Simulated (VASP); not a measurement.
## ZrIn: single point with PBEsol

The system is ZrIn.

```xyz
2
Lattice="3.1406 0.0000 0.0000 0.0000 3.1406 0.0000 0.0000 0.0000 4.3650" Properties=species:S:1:pos:R:3 pbc="T T T"
Zr    0.0000    0.0000    0.0000
In    1.5703    1.5703    2.1825
```

This cell differs from its parent crystal: strain -0.0200 x Voigt [0, 0, 1, 0, 0, 0].

```yaml
Program: VASP 6.6.1
Task: single point
Functional: PBEsol
Potentials_or_basis: VASP PAW PBE potentials, release 64 (Zr_sv, In_d)
Cutoff: 520 eV
k_mesh: 16 × 16 × 12
Occupations: gaussian, width 0.15 eV
Spin: no spin polarisation
```

```yaml
Pressure: -1.2 GPa
```

Stress tensor (GPa, compression positive):
```
-1.46  0.00  0.00
 0.00 -1.46  0.00
 0.00  0.00 -0.80
```

Levels at points of the mesh, in eV from the Fermi level:
| k point | band 9 | band 10 | band 11 | band 12 | band 13 | band 14 | band 15 | band 16 | band 17 | band 18 |
| --- | --- | --- | --- | --- | --- | --- | --- | --- | --- | --- |
| (0.00, 0.00, 0.00) | -14.04 | -9.00 | -1.68 | -1.09 | -0.08 | 2.87 | 2.87 | 4.34 | 6.37 | 6.37 |
| (0.50, 0.00, 0.00) | -13.98 | -5.01 | -4.51 | -2.06 | -0.63 | 1.72 | 3.08 | 5.44 | 5.86 | 6.68 |
| (0.50, 0.50, 0.00) | -13.81 | -3.96 | -0.77 | -0.77 | 0.28 | 0.32 | 0.32 | 3.57 | 4.52 | 5.92 |
| (0.00, 0.00, 0.50) | -14.04 | -7.52 | -4.97 | -1.11 | 0.70 | 1.73 | 1.73 | 4.31 | 9.21 | 9.51 |
| (0.50, 0.00, 0.50) | -13.97 | -5.69 | -2.67 | -1.09 | -0.92 | 2.05 | 2.14 | 2.98 | 4.34 | 7.29 |
| (0.50, 0.50, 0.50) | -13.81 | -3.02 | -2.78 | -2.78 | -0.82 | 2.47 | 4.16 | 5.13 | 5.13 | 5.84 |

Wall time 7.7 min on 1 thread of AMD EPYC 7571, on a shared host, peak memory 0.34 GiB.

Caveat: the cell differs from its parent crystal (strain -0.0200 x Voigt [0, 0, 1, 0, 0, 0]); the PAW data sets were made with another functional, which shifts forces and pressure a little; spin-orbit coupling is left out, which moves the levels of the heavy elements.
